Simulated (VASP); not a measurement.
LiCd3:

```
Li Cd
1.0
     0.00000    3.39671    3.39671
     3.39671    0.00000    3.39671
     3.39671    3.39671    0.00000
Li Cd
1 3
Direct
  0.00000 0.00000 0.00000
  0.25000 0.25000 0.25000
  0.75000 0.75000 0.75000
  0.50000 0.50000 0.50000
```

The cell comes from a database or a generator and needn't be the stable form of this composition.

* Program: VASP 6.6.1
* Task: relaxation of cell and atoms
* Functional: PBEsol
* Potentials or basis: VASP PAW PBE potentials, release 64 (Li_sv, Cd)
* Cutoff: 600 eV
* k mesh: 5 × 5 × 5
* Occupations: methfessel-paxton, width 0.02 eV
* Spin: no spin polarisation

At the start: pressure -1.8 GPa; volume 19.60 Å³/atom.

Problem. How do energy, volume and symmetry change on relaxing?

Solution. Over 3 steps the energy falls by 3.7 meV/atom and the volume is 18.95 Å³/atom (-3.3 %); space group Fm-3m (No. 225, to 0.05 Å).

The path:
```
step  energy change (eV)  largest force (eV/Å)  pressure (GPa)  volume (Å³)
   1              0.0000                0.0000           -1.76        78.38
   2             -0.0147                0.0000           -0.12        75.96
   3             -0.0147                0.0000            0.00        75.80
```

Final structure:
```xyz
4
Lattice="0.0000 3.3590 3.3590 3.3590 0.0000 3.3590 3.3590 3.3590 0.0000" Properties=species:S:1:pos:R:3 pbc="T T T"
Li    0.0000    0.0000    0.0000
Cd    1.6795    1.6795    1.6795
Cd    5.0385    5.0385    5.0385
Cd    3.3590    3.3590    3.3590
```

Caveat: the cutoff is under 1.25 times the usual one of these potentials, so pressure, stress and relaxed cells hold a basis-set (Pulay) error; the PAW data sets were made with another functional, which shifts forces and pressure a little.

Timing: the PBEsol cell relaxation behind this (4 atoms in its input) took 7.7 min (wall time) on one MPI rank of AMD EPYC 7R43 (Zen 3). Launch command: `mpirun -np 1 vasp_std > vasp.out`. The host was shared, so the time is rough.
